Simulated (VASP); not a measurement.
**TaGa3: work function with PBE**

TaGa3, a slab with vacuum:

```
Ga Ta
1.0
     3.79600    0.00000    0.00000
     0.00000    3.79600    0.00000
     0.00000    0.00000   25.88000
Ga Ta
9 3
Direct
  0.50000 0.00000 0.28980
  0.00000 0.50000 0.28980
  0.00000 0.00000 0.37388
  0.00000 0.50000 0.45796
  0.50000 0.00000 0.45796
  0.50000 0.50000 0.54204
  0.50000 0.00000 0.62612
  0.00000 0.50000 0.62612
  0.00000 0.00000 0.71020
  0.50000 0.50000 0.37388
  0.00000 0.00000 0.54204
  0.50000 0.50000 0.71020
```

The cell isn't the ideal one: the (0 0 1) slab of TaGa3, cut from the database cell, not relaxed.

| Property | Result |
| --- | --- |
| Program | VASP 6.6.1 |
| Task | work function |
| Functional | PBE |
| Potentials or basis | VASP PAW PBE potentials, release 64 (Ga_d, Ta_pv) |
| Cutoff | 520 eV |
| k mesh | 7 × 7 × 1 |
| Occupations | gaussian, width 0.05 eV |
| Spin | no spin polarisation |
| Dipole correction | yes |
| Further INCAR settings | ALGO = Normal; EDIFF = 1e-06 |

```json
{
  "Largest force": "1.790 eV/Å",
  "Band gap on the k mesh": "none (metal or under the smearing width)",
  "Work function of the upper face": "4.44 eV",
  "Work function of the lower face": "4.46 eV"
}
```

Forces in eV/Å, atoms in the order of the input:
```
Ga   0.000  0.000 -0.281
Ga   0.000  0.000 -0.281
Ga   0.000  0.000 -0.316
Ga   0.000  0.000  0.059
Ga   0.000  0.000  0.059
Ga   0.000  0.000  0.085
Ga   0.000  0.000  0.233
Ga   0.000  0.000  0.233
Ga   0.000  0.000  1.790
Ta   0.000  0.000  0.399
Ta   0.000  0.000 -0.273
Ta   0.000  0.000 -1.705
```

Levels at points of the mesh, in eV from the Fermi level:
```tsv
k point	band 72	band 73	band 74	band 75	band 76	band 77	band 78	band 79
(0.00, 0.00, 0.00)	-0.99	-0.28	0.35	0.81	0.81	0.85	0.89	1.37
```

Run time: 8.7 min on 1 thread of Intel(R) Xeon(R) Platinum 8488C (Sapphire Rapids) (shared host), peak memory 0.52 GiB.

The run has no spin-orbit coupling, so splittings on Ta are missing.
